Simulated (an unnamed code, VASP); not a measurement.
# Ta2PdSe6: VASP beside the unnamed code, part 3 of 3

Wanted: the spread between two codes on one cell, functional and k mesh. The cell is taken from a series of VASP runs on this material, whose earlier steps may have relaxed, scaled or displaced it; both programs get it as it stands.

VASP 6.6.1 and the unnamed code.

So far. Step 2 (VASP: band structure, LDA): The run ends at a pressure of -3.35 GPa, with forces up to 0.031 eV/Å.

## Step 7: VASP: band structure, LDA, spin-orbit coupling

Level of this step: LDA, spin-orbit coupling; plane waves and PAW (Ta_pv, Pd, Se) (VASP).

The same cell, functional (in two slightly different forms), mesh and smearing now go to VASP, with its own data sets and cutoff.

Contents of INCAR:

```
SYSTEM = Ta2PdSe6
PREC = Accurate
ENCUT = 400
EDIFF = 1E-06
NELM = 100
ISMEAR = 0
SIGMA = 0.02
LREAL = .FALSE.
ALGO = Normal
GGA = CA
LNONCOLLINEAR = .TRUE.
MAGMOM = 0 0 0 0 0 0 0 0 0 0 0 0 0 0 0 0 0 0 0 0 0 0 0 0 0 0 0
NBANDS = 86
GGA_COMPAT = .FALSE.
LASPH = .TRUE.
LSORBIT = .TRUE.
LMAXMIX = 4
LORBIT = 11
LWAVE = .FALSE.
LCHARG = .FALSE.
KPAR = 8
ISIF = 2
```

Contents of POSCAR:

```
Ta2PdSe6
1.0
    6.5689680000     -1.6998340000      0.0000000000
    6.5689680000      1.6998340000      0.0000000000
   -5.0943160000      0.0000000000      9.4678490000
Ta Pd Se
2 1 6
Direct
    0.6773901196      0.6773901196      0.2895620283
    0.3226098804      0.3226098804      0.7104379717
    0.0000000000      0.0000000000      0.0000000000
    0.2112206589      0.2112206589      0.1307840231
    0.7887793411      0.7887793411      0.8692159769
    0.6676103896      0.6676103896      0.5381138066
    0.0111043825      0.0111043825      0.2343583461
    0.9888956175      0.9888956175      0.7656416539
    0.3323896104      0.3323896104      0.4618861934
```

Contents of KPOINTS:

```
Automatic mesh
0
Gamma
8 8 4
0 0 0
```

Contents of KPOINTS_OPT:

```
Line mode
16
Line-mode
Reciprocal
  0.00000000   0.00000000   0.50000000 X
  0.00000000   0.00000000   0.00000000 GAMMA

  0.00000000   0.00000000   0.00000000 GAMMA
  0.00000000  -0.50000000   0.00000000 Y

  0.00000000  -0.50000000   0.50000000 L
  0.00000000   0.00000000   0.00000000 GAMMA

  0.00000000   0.00000000   0.00000000 GAMMA
  0.50000000   0.50000000  -0.50000000 Z

  0.50000000   0.50000000   0.00000000 N
  0.00000000   0.00000000   0.00000000 GAMMA

  0.00000000   0.00000000   0.00000000 GAMMA
  0.50000000   0.00000000  -0.50000000 M

  0.50000000   0.00000000   0.00000000 R
  0.00000000   0.00000000   0.00000000 GAMMA
```

The projector-augmented-wave data sets are Ta_pv, Pd and Se (LDA family, release 64).

Run with:

```console
mpirun -np 8 vasp_ncl
```

Numbers of over 12 decimals in the logs are rounded to 6 here.

Log:

```text
[banner, memory and clock lines left out]
running    8 mpi-ranks, on    1 nodes
[...]
[... a notice as in an earlier step ...]

 LDA part: xc-table for (Slater(with rela. corr.)+CA(PZ))
 , standard interpolation
 POSCAR, INCAR and KPOINTS ok, starting setup
[...]
entering main loop
       N       E                     dE             d eps       ncg     rms          rms(c)
DAV:   1     0.440784410517E+03    0.44078E+03   -0.27810E+04 14744   0.116E+03
DAV:   2    -0.307600043141E+02   -0.47154E+03   -0.45475E+03 15916   0.288E+02
DAV:   3    -0.668558162377E+02   -0.36096E+02   -0.35289E+02 15840   0.744E+01
DAV:   4    -0.679863616585E+02   -0.11305E+01   -0.11194E+01 16816   0.130E+01
[...]
DAV:  14    -0.647753305668E+02   -0.39748E-05   -0.15323E-05 16624   0.207E-02    0.130E-02
DAV:  15    -0.647753295166E+02    0.10502E-05   -0.80191E-06 15792   0.169E-02    0.599E-03
DAV:  16    -0.647753296745E+02   -0.15793E-06   -0.15747E-06 11048   0.530E-03
   1 F= -.64775330E+02 E0= -.64775002E+02  d E =-.655431E-03  mag=    -0.0000    -0.0000     0.0000
 Start KPOINTS_OPT (optional k-point list driver)
k-point batch [1-78\112]
       N       E                     dE             ncg
DAV:   1     0.542763383612E+04   -0.35538E+05    14760
DAV:   2    -0.319535187681E+05   -0.37381E+05    16030
DAV:   3    -0.348565466299E+05   -0.29030E+04    16008
DAV:   4    -0.349636675613E+05   -0.10712E+03    17144
[...]
DAV:   8    -0.349668555958E+05   -0.84127E-04    15928
DAV:   9    -0.349668555996E+05   -0.37962E-05    11104
DAV:  10    -0.349668556001E+05   -0.41385E-06    10576
k-point batch [79-112\112]
       N       E                     dE             ncg
DAV:   1     0.219404851879E+05   -0.29564E+05     6432
DAV:   2     0.614089787028E+04   -0.15800E+05     6914
DAV:   3     0.495810509451E+04   -0.11828E+04     6904
DAV:   4     0.491704612532E+04   -0.41059E+02     7560
[...]
DAV:   8     0.491594177856E+04   -0.30913E-04     6848
DAV:   9     0.491594177715E+04   -0.14162E-05     4936
DAV:  10     0.491594177699E+04   -0.15718E-06     4528
```

OUTCAR, selected parts (step 7):

```text
  Total       -2.2263182     -5.3932698     -5.9092589      0.0000000      0.0000000     -0.5974674
  in kB      -16.8699130    -40.8674704    -44.7773743      0.0000000      0.0000000     -4.5273054
  external PRESSURE =     -34.1715859 kB  Pullay stress =       0.0000000 kB

 POSITION                                       TOTAL-FORCE (eV/Angst)
 -----------------------------------------------------------------------------------
      7.42439      0.00000      2.74153        -0.002759      0.000000      0.006851
      0.61923      0.00000      6.72632         0.002759      0.000000     -0.006851
      0.00000      0.00000      0.00000         0.000000      0.000000      0.000000
      2.10875      0.00000      1.23824         0.011066      0.000000     -0.014917
      5.93487      0.00000      8.22961        -0.011066      0.000000      0.014917
      6.02970      0.00000      5.09478        -0.009846      0.000000      0.004943
     -1.04801      0.00000      2.21887        -0.010420      0.000000     -0.009098
      9.09163      0.00000      7.24898         0.010420      0.000000      0.009098
      2.01392      0.00000      4.37307         0.009846      0.000000     -0.004943
 -----------------------------------------------------------------------------------
    total drift:                               -0.000000     -0.000000      0.000000

  FREE ENERGIE OF THE ION-ELECTRON SYSTEM (eV)
  ---------------------------------------------------
  free  energy   TOTEN  =       -64.7753296745 eV

  energy  without entropy=      -64.7746742440  energy(sigma->0) =      -64.77500196

 magnetization (x)
# of ion       s       p       d       tot
------------------------------------------
    1        0.000   0.000   0.000   0.000
    2        0.000   0.000   0.000   0.000
    3        0.000   0.000   0.000   0.000
    4        0.000   0.000   0.000   0.000
    5        0.000   0.000   0.000   0.000
    6        0.000   0.000   0.000   0.000
    7        0.000   0.000   0.000   0.000
    8        0.000   0.000   0.000   0.000
    9        0.000   0.000   0.000   0.000
--------------------------------------------------
tot          0.000   0.000   0.000   0.000

 magnetization (y)
# of ion       s       p       d       tot
------------------------------------------
    1       -0.000   0.000   0.000   0.000
    2       -0.000   0.000   0.000   0.000
    3        0.000  -0.000  -0.000  -0.000
    4       -0.000  -0.000   0.000  -0.000
    5       -0.000  -0.000   0.000  -0.000
    6       -0.000  -0.000   0.000  -0.000
    7       -0.000   0.000   0.000   0.000
    8       -0.000   0.000   0.000   0.000
    9       -0.000  -0.000   0.000  -0.000
--------------------------------------------------
tot          0.000  -0.000   0.000   0.000

 magnetization (z)
# of ion       s       p       d       tot
------------------------------------------
    1        0.000   0.000   0.000   0.000
    2        0.000   0.000   0.000   0.000
    3        0.000   0.000   0.000   0.000
    4        0.000   0.000   0.000   0.000
    5        0.000   0.000   0.000   0.000
    6        0.000   0.000   0.000   0.000
    7        0.000   0.000   0.000   0.000
    8        0.000   0.000   0.000   0.000
    9        0.000   0.000   0.000   0.000
--------------------------------------------------
tot          0.000   0.000   0.000   0.000

[... 1 part as in an earlier step ...]

[... 2 further parts left out ...]
[key lines of the parts left out:]
E-fermi :   3.6904
```

The run ends at a pressure of -3.42 GPa, with forces up to 0.019 eV/Å.

## Step 8: Differences

What differs besides the data sets and the points named for the pairs above, as far as they apply: spin-orbit coupling enters by fully relativistic files in the unnamed code and inside the spheres in VASP; the data sets hold 140 valence electrons in the unnamed code (fully relativistic PAW (standard-fr) files) and 68 in VASP. Total energies have different zeros and are not compared.

Both answers:

| quantity | unnamed code | VASP | difference |
| --- | --- | --- | --- |
| pressure (GPa) | -3.81 | -3.42 | -0.39 |

At this near-relaxed geometry the largest component of a force difference is 84 meV/Å. Levels from 3 eV below to 2 eV above the Fermi level differ by 11 meV r.m.s. and 27 meV at most; each VASP level is matched to the nearest of the unnamed code, which flatters the figure a little.

## Step 9: Other set-ups

Further runs change the set-up of one program: the unnamed code's method, potentials or start, or VASP's data sets, cutoff or form of LDA. The table gives the unnamed code less VASP for each quantity, since a change that brings one quantity closer may part another.

| run | r.m.s. force difference (meV/Å) | pressure (GPa) |
| --- | --- | --- |
| as above | 35 | -0.39 |
| cores kept as stored | 31 | -0.33 |
| unnamed code's larger PAW set (cutoff 720 eV) | 33 | -0.36 |

Wall times of the further runs, in the table's order: the unnamed code 6.7 min and the unnamed code 27 min, on 4 threads of Arm Neoverse V2, shared host.

## Step 10: Summary of results

```
r.m.s. force difference (band structure, LDA)                      : 28 meV/Å
r.m.s. force difference (band structure, LDA, spin-orbit coupling) : 35 meV/Å
```

In words: The r.m.s. force difference is 35 meV/Å (band structure, LDA, spin-orbit coupling), beyond the 12 meV/Å picked in this series as the mark of a large difference. For band structure, LDA, no further run moves any of the tabulated differences by more than a quarter of its size. For band structure, LDA, spin-orbit coupling, no further run moves any of the tabulated differences by more than a quarter of its size. 2 further runs of this series are not shown here. How closely two codes agree says nothing of how well the functional describes the real material.

[Lines on the potential files, build, host, timing and source positions are cut from VASP's logs without a mark.]

[Logs are printed without paths, hosts, clocks, repeated set-up lines and the standing remarks that a program may print on its own settings, such as how far it seeks lower states.]

[Hosts, paths, dates, database ids (printed as entryN), source tags and the programs' standing remarks are cut or masked in the printed files.]
